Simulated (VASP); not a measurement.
A run of VASP 6.6.1 is set up as follows.

Contents of INCAR:

```
PREC     = Accurate       # precision mode
ENCUT    = 600            # plane-wave cutoff, eV
EDIFF    = 1E-7           # SCF threshold, eV
ISMEAR   = 0              # smearing method
SIGMA    = 0.03           # smearing width, eV
LREAL    = False          # projectors in reciprocal space
LASPH    = True           # aspherical terms in the spheres
NELM     = 80             # most SCF steps
ALGO     = Normal         # electronic algorithm
ISIF     = 3              # what is computed and relaxed
LWAVE    = False          # write WAVECAR
LCHARG   = False          # write CHGCAR
METAGGA  = R2SCAN         # meta-GGA
LMIXTAU  = True         
LUSE_VDW = True         
IVDW_NL  = 2            
BPARAM   = 11.95        
CPARAM   = 0.0093       
IBRION   = 2              # ionic algorithm
NSW      = 90             # ionic steps
EDIFFG   = -0.005         # ionic threshold
```

Contents of KPOINTS:

```
regular mesh
0
Gamma
  12 12 10
```

File POSCAR:

```
SbAs                                    
1.0
    2.0306437539      1.1723927180      3.6322329049
   -2.0306437539      1.1723927180      3.6322329049
    0.0000000000     -2.3447854358      3.6322329049
  Sb              As            
     1     1
Direct
     0.2307209088751987    0.2307209088751987    0.2307209088751987
     0.7692770911247993    0.7692770911247993    0.7692770911247994
```

Potentials or basis: VASP PAW PBE potentials, release 64 (Sb, As).

The run is started by

```console
$ cat potpaw_PBE.64/Sb/POTCAR potpaw_PBE.64/As/POTCAR > POTCAR
$ mpirun -np 1 vasp_std > vasp.out
```

Problem. Predict the band gap on the k mesh.

Solution. None (metal or under the smearing width).

Final structure:
```
Sb As
1.0
     2.03064    1.17239    3.63223
    -2.03064    1.17239    3.63223
     0.00000   -2.34479    3.63223
Sb As
1 1
Direct
  0.23072 0.23072 0.23072
  0.76928 0.76928 0.76928
```

Caveat: the relaxation stopped at its first step, so nothing moved. The run has no spin-orbit coupling, so splittings on Sb are missing.

Cost: the VASP run behind this (2 atoms in its input) needed 12 min on one MPI rank of AMD EPYC 9R45 (Zen 5). The host was shared, so the time is rough.
